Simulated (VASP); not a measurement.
# RbCaH3 (Cmmm) in VASP: notebook

RbCaH3 is run at these levels: r2SCAN; tasks: single point.

Program: VASP 6.6.1. These are calculated values, not measurements. Logs are shortened: lines on timing, memory, paths and dates and some standing lists are left out, and cuts for length are marked.

## 1. The cell of the first run

Symmetry: Cmmm, No. 65, orthorhombic system. Conventional cell: a = 6.310 Å, b = 6.551 Å, c = 4.547 Å, α = 90.00°, β = 90.00°, γ = 90.00°. Rb (site symmetry mmm) has 12 H at 3.15 to 3.28 Å and 8 Ca at 3.89 to 3.99 Å within 4.2 Å. Within 3.0 Å of Ca (site symmetry mmm) lie 6 H at 2.27 Å. H (site symmetry mmm) has 2 Ca at 2.27 Å within 3.0 Å. H (site symmetry 2/m) has 2 Ca at 2.27 Å within 3.0 Å.

## 2. Single point, r2SCAN (strain +0.0375 x Voigt [0, 0, 0, 1, 0, 0])

File POSCAR:

```
RbCaH3
1.0
    4.5470000000      0.0000000000      0.0000000000
    0.0000000000      4.5470000000      0.0852562500
    0.0000000000      0.0852562500      4.5470000000
Rb Ca H
1 1 3
Direct
    0.0000000000      0.0000000000      0.0000000000
    0.5000000000      0.5000000000      0.5000000000
    0.0000000000      0.5000000000      0.5000000000
    0.5000000000      0.0000000000      0.5000000000
    0.5000000000      0.5000000000      0.0000000000
```

File INCAR.step1:

```
SYSTEM = RbCaH3
  PREC = Accurate
  ENCUT = 520
  ISMEAR = 0
  SIGMA = 0.05
  LREAL = .FALSE.
  LASPH = .TRUE.
  NELM = 80
  NBANDS = 19
  GGA = PE
  ALGO = Normal
  EDIFF = 1E-4
  LWAVE = .TRUE.
  LCHARG = .FALSE.
```

File INCAR.step2:

```
SYSTEM = RbCaH3
  PREC = Accurate
  ENCUT = 520
  EDIFF = 1E-7
  ISMEAR = 0
  SIGMA = 0.05
  LREAL = .FALSE.
  LASPH = .TRUE.
  NELM = 80
  ALGO = Normal
  ISIF = 2
  LWAVE = .FALSE.
  LCHARG = .FALSE.
  METAGGA = R2SCAN
  LMIXTAU = .TRUE.
  NBANDS = 19
  ISTART = 1
```

File KPOINTS:

```
Automatic mesh
0
G
  6 6 6
  0 0 0
```

Potentials or basis: VASP PAW PBE potentials, release 64 (Rb_sv, Ca_sv, H).

Started as:

```sh
$ cat potpaw_PBE.64/Rb_sv/POTCAR potpaw_PBE.64/Ca_sv/POTCAR potpaw_PBE.64/H/POTCAR > POTCAR
$ cp INCAR.step1 INCAR
$ mpirun -np 1 vasp_std > vasp.out
$ cp INCAR.step2 INCAR
$ mpirun -np 1 vasp_std > vasp.out
```

OUTCAR:

```text
SYSTEM = RbCaH3
   PREC = Accurate
   ENCUT = 520
   EDIFF = 1E-7
   ISMEAR = 0
   LREAL = .FALSE.
   LASPH = .TRUE.
   NELM = 80
   ISIF = 2
   METAGGA = R2SCAN
   ISTART = 1

 ion  position               nearest neighbor table
   1  0.000  0.000  0.000-   3 3.15   3 3.15   4 3.22   4 3.22   5 3.22   5 3.22   4 3.22   5 3.22
                             4 3.22   5 3.22   3 3.28   3 3.28   2 3.89   2 3.89   2 3.89   2 3.89
   2  0.500  0.500  0.500-   1 3.89   1 3.89   1 3.89   1 3.89   1 3.99   1 3.99   1 3.99   1 3.99

   3  0.000  0.500  0.500-   1 3.15   1 3.15   1 3.28   1 3.28
   4  0.500  0.000  0.500-   1 3.22   1 3.22   1 3.22   1 3.22
   5  0.500  0.500  0.000-   1 3.22   1 3.22   1 3.22   1 3.22

  LATTYP: Found a base centered orthorhombic cell.
 ALAT       =     6.3098585231
 B/A-ratio  =     1.0382165605
 C/A-ratio  =     0.7206183757

  Lattice vectors:

 A1 = (   0.0000000000,  -0.0852562500,  -4.5470000000)
 A2 = (   0.0000000000,   4.5470000000,   0.0852562500)
 A3 = (   4.5470000000,   0.0000000000,   0.0000000000)

Analysis of symmetry for initial positions (statically):
=====================================================================
 Subroutine PRICEL returns:
 Original cell was already a primitive cell.

 Routine SETGRP: Setting up the symmetry group for a
 base centered orthorhombic supercell.

 Subroutine GETGRP returns: Found  8 space group operations
 (whereof  8 operations were pure point group operations)
 out of a pool of  8 trial point group operations.

The static configuration has the point symmetry D_2h.

Analysis of symmetry for dynamics (positions and initial velocities):
=====================================================================
 Subroutine PRICEL returns:
 Original cell was already a primitive cell.

 Routine SETGRP: Setting up the symmetry group for a
 base centered orthorhombic supercell.

 Subroutine GETGRP returns: Found  8 space group operations
 (whereof  8 operations were pure point group operations)
 out of a pool of  8 trial point group operations.

The dynamic configuration has the point symmetry D_2h.

 Subroutine INISYM returns: Found  8 space group operations
 (whereof  8 operations are pure point group operations),
 and found     1 'primitive' translations

----------------------------------------------------------------------------------------

                                     Primitive cell

  volume of cell :      93.9771

  direct lattice vectors                    reciprocal lattice vectors
     4.547000000  0.000000000  0.000000000     0.219925225  0.000000000  0.000000000
     0.000000000  4.547000000  0.085256250     0.000000000  0.220002570 -0.004125048
     0.000000000  0.085256250  4.547000000     0.000000000 -0.004125048  0.220002570

  length of vectors
     4.547000000  4.547799207  4.547799207     0.219925225  0.220041239  0.220041239

  position of ions in fractional coordinates (direct lattice)
     0.000000000  0.000000000  0.000000000
     0.500000000  0.500000000  0.500000000
     0.000000000  0.500000000  0.500000000
     0.500000000  0.000000000  0.500000000
     0.500000000  0.500000000  0.000000000

  ion indices of the primitive-cell ions
   primitive index   ion index
                 1           1
                 2           2
                 3           3
                 4           4
                 5           5

----------------------------------------------------------------------------------------

 KPOINTS: Automatic mesh

Automatic generation of k-mesh.
 Grid dimensions read from file:
 generate k-points for:    6    6    6

 Generating k-lattice:

  Cartesian coordinates                     Fractional coordinates (reciprocal lattice)
     0.036654204  0.000000000  0.000000000     0.166666667  0.000000000  0.000000000
     0.000000000  0.036667095 -0.000687508     0.000000000  0.166666667  0.000000000
     0.000000000 -0.000687508  0.036667095     0.000000000  0.000000000  0.166666667

  Length of vectors
     0.036654204  0.036673540  0.036673540

  Shift w.r.t. Gamma in fractional coordinates (k-lattice)
     0.000000000  0.000000000  0.000000000

 Subroutine IBZKPT returns following result:
 ===========================================

 Found     52 irreducible k-points:

 Following reciprocal coordinates:
            Coordinates               Weight
  0.000000  0.000000  0.000000      1.000000
  0.166667  0.000000  0.000000      2.000000
  0.333333  0.000000  0.000000      2.000000
  0.500000  0.000000  0.000000      1.000000
  0.000000  0.166667  0.000000      4.000000
  0.166667  0.166667  0.000000      8.000000
[... 16 lines left out ...]
  0.333333  0.333333  0.166667      8.000000
  0.500000  0.333333  0.166667      4.000000
 [... further k-points ...]
   k-points           NKPTS =     52   k-points in BZ     NKDIM =     52   number of bands    NBANDS=     19
   number of dos      NEDOS =    301   number of ions     NIONS =      5
   total plane-waves  NPLWV =  46656
   dimension x,y,z NGX =    36 NGY =   36 NGZ =   36
   dimension x,y,z NGXF=    72 NGYF=   72 NGZF=   72
   ions per type =               1   1   3
   NGX,Y,Z   is equivalent  to a cutoff of  13.16, 13.16, 13.16 a.u.
   NGXF,Y,Z  is equivalent  to a cutoff of  26.32, 26.32, 26.32 a.u.
 SYSTEM =  RbCaH3
   PREC   = accura    normal or accurate (medium, high low for compatibility)
   ISTART =      1    job   : 0-new  1-cont  2-samecut
   ICHARG =      0    charge: 1-file 2-atom 10-const
   ISPIN  =      1    spin polarized calculation?
   LNONCOLLINEAR =      F non collinear calculations
   LSORBIT =      F    spin-orbit coupling
   LASPH  =      T    aspherical Exc in radial PAW
   ENCUT  =  520.0 eV  38.22 Ry    6.18 a.u.   8.45  8.46  8.46*2*pi/ulx,y,z
   NELM   =     80;   NELMIN=  2; NELMDL=  0     # of ELM steps
   EDIFF  = 0.1E-06   stopping-criterion for ELM
   LREAL  =      F    real-space projection
   EDIFFG = 0.1E-05   stopping-criterion for IOM
   NSW    =      0    number of steps for IOM
   IBRION =     -1    ionic relax: 0-MD 1-quasi-New 2-CG
   NFREE  =      0    steps in history (QN), initial steepest desc. (CG)
   ISIF   =      2    stress and relaxation
   ISYM   =      2    0-nonsym 1-usesym 2-fastsym
   POTIM  = 0.5000    time-step for ionic-motion
   TEBEG  =    0.0;   TEEND  =   0.0 temperature during run
   PSTRESS=    0.0 pullay stress
   NELECT =      22.0000    total number of electrons
   NUPDOWN=      -1.0000    fix difference up-down
   EMIN   =  10.00;   EMAX   =-10.00  energy-range for DOS
   EFERMI =   0.00;   METHOD = LEGACY
   ISMEAR =     0;   SIGMA  =   0.05  broadening in eV -4-tet -1-fermi 0-gaus
   EFERMI_NEDOS =   21; number of points for ismear=-14 and -15
   IALGO  =     38    algorithm
   IMIX   =      4    mixing-type and parameters
     AMIX     =   0.40;   BMIX     =  1.00
     AMIX_MAG =   1.60;   BMIX_MAG =  1.00
  volume/ion in A,a.u.               =      18.80       126.84
  Fermi-wavevector in a.u.,A,eV,Ry     =   1.008962  1.906663 13.850802  1.018005
  Thomas-Fermi vector in A             =   2.141862
   LORBIT       =      0    0 simple, 1 ext, 2 COOP (PROOUT), +10 PAW based schemes
   METAGGA = R2SCAN    functional components
   LHFCALC =     F    Hartree Fock is set to
   AEXX    =    0.0000 exact exchange contribution
   IVDW    =     0    specifies the selected vdW correction
   LEPSILON=     F    determine dielectric tensor
   LRPA    =     F    only Hartree local field effects (RPA)
 non-spin polarized calculation
 Gauss-broadening in eV      SIGMA  =   0.05
  energy-cutoff  :      520.00
  volume of cell :       93.98
 maximum number of plane-waves:      2564
 NGX is ok and might be reduce to    36
   NGX = 17   NGY = 17   NGZ = 17

 number of electron      22.0000000 magnetization

 Free energy of the ion-electron system (eV)
  ---------------------------------------------------
  ext. energy  EPLUGINS =         0.00000000
  ---------------------------------------------------
  free energy    TOTEN  =       -33.77977581 eV

  energy without entropy =      -33.77977581  energy(sigma->0) =      -33.77977581

 E-fermi :  -1.2720     XC(G=0):  -8.1018

 val. band max:       -1.4870095138   @ k =   0.0000   0.5000   0.5000
 cond. band min:       2.1954102065   @ k =   0.0000   0.5000   0.5000
 fundamental gap:      3.6824197203
 Fermi energy:        -1.2719962001

 k-point     1 :       0.0000    0.0000    0.0000
  band No.  band energies     occupation
      1     -41.5280      2.00000
      2     -27.6932      2.00000
      3     -21.6751      2.00000
      4     -21.6606      2.00000
      5     -21.6458      2.00000
      6     -11.2112      2.00000
[... 11 lines left out ...]
     18       6.6095      0.00000
     19       6.6134      0.00000

 k-point     2 :       0.1667    0.0000    0.0000
  band No.  band energies     occupation
      1     -41.5278      2.00000
      2     -27.6917      2.00000
      3     -21.6747      2.00000
      4     -21.6685      2.00000
      5     -21.6454      2.00000
      6     -11.2542      2.00000
[... 11 lines left out ...]
     18       6.2741      0.00000
     19       7.0844      0.00000

 k-point     3 :       0.3333    0.0000    0.0000
  band No.  band energies     occupation
      1     -41.5273      2.00000
      2     -27.6889      2.00000
      3     -21.6841      2.00000
      4     -21.6738      2.00000
      5     -21.6447      2.00000
      6     -11.3478      2.00000
[... 11 lines left out ...]
     18       5.8083      0.00000
     19       6.7164      0.00000

 k-point     4 :       0.5000    0.0000    0.0000
  band No.  band energies     occupation
      1     -41.5270      2.00000
      2     -27.6875      2.00000
      3     -21.6918      2.00000
      4     -21.6734      2.00000
      5     -21.6443      2.00000
      6     -11.3932      2.00000
[... 407 lines left out ...]
     18       6.5743      0.00000
     19       7.3035      0.00000

 k-point    23 :       0.3333    0.3333    0.1667
  band No.  band energies     occupation
      1     -41.5263      2.00000
      2     -27.6830      2.00000
      3     -21.6908      2.00000
      4     -21.6832      2.00000
      5     -21.6584      2.00000
      6     -11.3168      2.00000
[... 11 lines left out ...]
     18       7.0286      0.00000
     19       7.6330      0.00000

 k-point    24 :       0.5000    0.3333    0.1667
  band No.  band energies     occupation
      1     -41.5261      2.00000
      2     -27.6815      2.00000
      3     -21.6912      2.00000
      4     -21.6905      2.00000
      5     -21.6581      2.00000
      6     -11.3505      2.00000
[... 11 lines left out ...]
     18       7.2772      0.00000
     19       7.5540      0.00000

 [... further k-points ...]

------------------------ aborting loop because EDIFF is reached ----------------------------------------

  FORCE on cell =-STRESS in cart. coord.  units (eV):
  Direction    XX          YY          ZZ          XY          YZ          ZX
  --------------------------------------------------------------------------------------
  -------------------------------------------------------------------------------------
  Total       -0.2679578     -0.2669918     -0.2669918      0.0000000     -0.4203092      0.0000000
  in kB       -4.5683016     -4.5518326     -4.5518326      0.0000000     -7.1656781      0.0000000
  external PRESSURE =      -4.5573223 kB  Pullay stress =       0.0000000 kB

 VOLUME and BASIS-vectors are now :
 -----------------------------------------------------------------------------
  energy-cutoff  :      520.00
  volume of cell :       93.98
      direct lattice vectors                 reciprocal lattice vectors
     4.547000000  0.000000000  0.000000000     0.219925225  0.000000000  0.000000000
     0.000000000  4.547000000  0.085256250     0.000000000  0.220002570 -0.004125048
     0.000000000  0.085256250  4.547000000     0.000000000 -0.004125048  0.220002570

 POSITION                                       TOTAL-FORCE (eV/Angst)
 -----------------------------------------------------------------------------------
      0.00000      0.00000      0.00000         0.000000      0.000000      0.000000
      2.27350      2.31613      2.31613         0.000000      0.000000      0.000000
      0.00000      2.31613      2.31613         0.000000      0.000000      0.000000
      2.27350      0.04263      2.27350         0.000000      0.000000      0.000000
      2.27350      2.27350      0.04263         0.000000     -0.000000      0.000000
 -----------------------------------------------------------------------------------
    total drift:                                0.000000      0.000000      0.000000

  FREE ENERGIE OF THE ION-ELECTRON SYSTEM (eV)
  ---------------------------------------------------
  free  energy   TOTEN  =       -33.7797758055 eV

  energy  without entropy=      -33.7797758055  energy(sigma->0) =      -33.77977581
```

Run time: 6.3 min. Hardware: 1 thread of Intel Xeon Platinum 8375C at 2.90GHz (Ice Lake), shared host; peak memory 0.28 GiB.

Results:

| Property | Result |
| --- | --- |
| Free energy | -33.7798 eV |
| Pressure | -0.5 GPa |
| Band gap on the k mesh | 3.68 eV |

Stress tensor (GPa, compression positive):
```
-0.46  0.00  0.00
 0.00 -0.46 -0.72
 0.00 -0.72 -0.46
```

Levels at points of the mesh, in eV from the valence-band top:
| k point | band 8 | band 9 | band 10 | band 11 | band 12 | band 13 | band 14 | band 15 |
| --- | --- | --- | --- | --- | --- | --- | --- | --- |
| (0.00, 0.00, 0.00) | -9.71 | -2.75 | -0.43 | -0.42 | 6.69 | 6.75 | 6.86 | 7.99 |
| (0.50, 0.00, 0.00) | -9.70 | -1.54 | -0.71 | -0.20 | 6.23 | 6.24 | 6.41 | 6.81 |
| (0.00, 0.50, 0.00) | -9.71 | -1.54 | -0.71 | -0.20 | 6.23 | 6.23 | 6.39 | 6.82 |
| (0.50, 0.50, 0.00) | -9.69 | -1.17 | -0.09 | -0.09 | 3.69 | 5.61 | 5.62 | 6.42 |
| (0.00, 0.50, 0.50) | -9.69 | -1.18 | -0.18 | 0.00 | 3.68 | 5.61 | 5.63 | 6.41 |
| (0.50, 0.50, 0.50) | -9.83 | -0.36 | -0.27 | -0.18 | 4.86 | 4.93 | 5.02 | 6.47 |

Caveat: the cell differs from its parent crystal (strain +0.0375 x Voigt [0, 0, 0, 1, 0, 0]); the PAW data sets were made with another functional, which shifts forces and pressure a little. A k mesh can miss the band edges.

## 3. Single point, r2SCAN (strain -0.0300 x Voigt [0, 0, 0, 1, 0, 0])

POSCAR, as its differences from that of step 2:

```diff
@@ -3,4 +3,4 @@
     4.5470000000      0.0000000000      0.0000000000
-    0.0000000000      4.5470000000      0.0852562500
-    0.0000000000      0.0852562500      4.5470000000
+    0.0000000000      4.5470000000     -0.0682050000
+    0.0000000000     -0.0682050000      4.5470000000
 Rb Ca H
```

INCAR.step1, as its differences from that of step 2:

```diff
@@ -7,3 +7,3 @@
   LASPH = .TRUE.
-  NELM = 80
+  NELM = 60
   NBANDS = 19
```

File INCAR.step2:

```
SYSTEM = RbCaH3
  PREC = Accurate
  ENCUT = 520
  EDIFF = 1E-6
  ISMEAR = 0
  SIGMA = 0.05
  LREAL = .FALSE.
  LASPH = .TRUE.
  NELM = 60
  ALGO = Normal
  ISIF = 2
  LWAVE = .FALSE.
  LCHARG = .TRUE.
  METAGGA = R2SCAN
  LMIXTAU = .TRUE.
  LELF = .TRUE.
  LVHAR = .TRUE.
  NBANDS = 19
  ISTART = 1
```

File KPOINTS:

```
regular mesh
0
G
  6 6 6
  0 0 0
```

Potentials or basis: VASP PAW PBE potentials, release 64 (Rb_sv, Ca_sv, H).

Started as:

```sh
$ cat potpaw_PBE.64/Rb_sv/POTCAR potpaw_PBE.64/Ca_sv/POTCAR potpaw_PBE.64/H/POTCAR > POTCAR
$ cp INCAR.step1 INCAR
$ mpirun -np 1 vasp_std > vasp.out
$ cp INCAR.step2 INCAR
$ mpirun -np 1 vasp_std > vasp.out
```

Run time: 4.7 min. Hardware: 1 thread of Intel Xeon Platinum 8375C at 2.90GHz (Ice Lake), shared host; peak memory 0.28 GiB.

It converged, with:

```
Free energy            : -33.7826 eV
Pressure               : -0.5 GPa
Band gap on the k mesh : 3.70 eV
```

Stress tensor (GPa, compression positive):
```
-0.45  0.00  0.00
 0.00 -0.45  0.57
 0.00  0.57 -0.45
```

Levels at points of the mesh, in eV from the valence-band top:
```tsv
k point	band 7	band 8	band 9	band 10	band 11	band 12	band 13	band 14	band 15	band 16
(0.00, 0.00, 0.00)	-9.70	-9.69	-2.73	-0.41	-0.40	6.73	6.78	6.86	8.02	8.06
(0.50, 0.00, 0.00)	-9.69	-9.68	-1.52	-0.69	-0.18	6.25	6.26	6.43	6.83	7.05
(0.00, 0.50, 0.00)	-9.69	-9.69	-1.52	-0.69	-0.19	6.25	6.25	6.41	6.84	7.07
(0.50, 0.50, 0.00)	-9.84	-9.67	-1.15	-0.07	-0.07	3.71	5.63	5.64	6.44	7.02
(0.00, 0.50, 0.50)	-9.84	-9.67	-1.16	-0.14	0.00	3.70	5.63	5.64	6.43	7.01
(0.50, 0.50, 0.50)	-9.81	-9.81	-0.32	-0.25	-0.18	4.89	4.95	5.02	6.49	7.06
```

Caveat: the cell differs from its parent crystal (strain -0.0300 x Voigt [0, 0, 0, 1, 0, 0]); the PAW data sets were made with another functional, which shifts forces and pressure a little. A k mesh can miss the band edges.
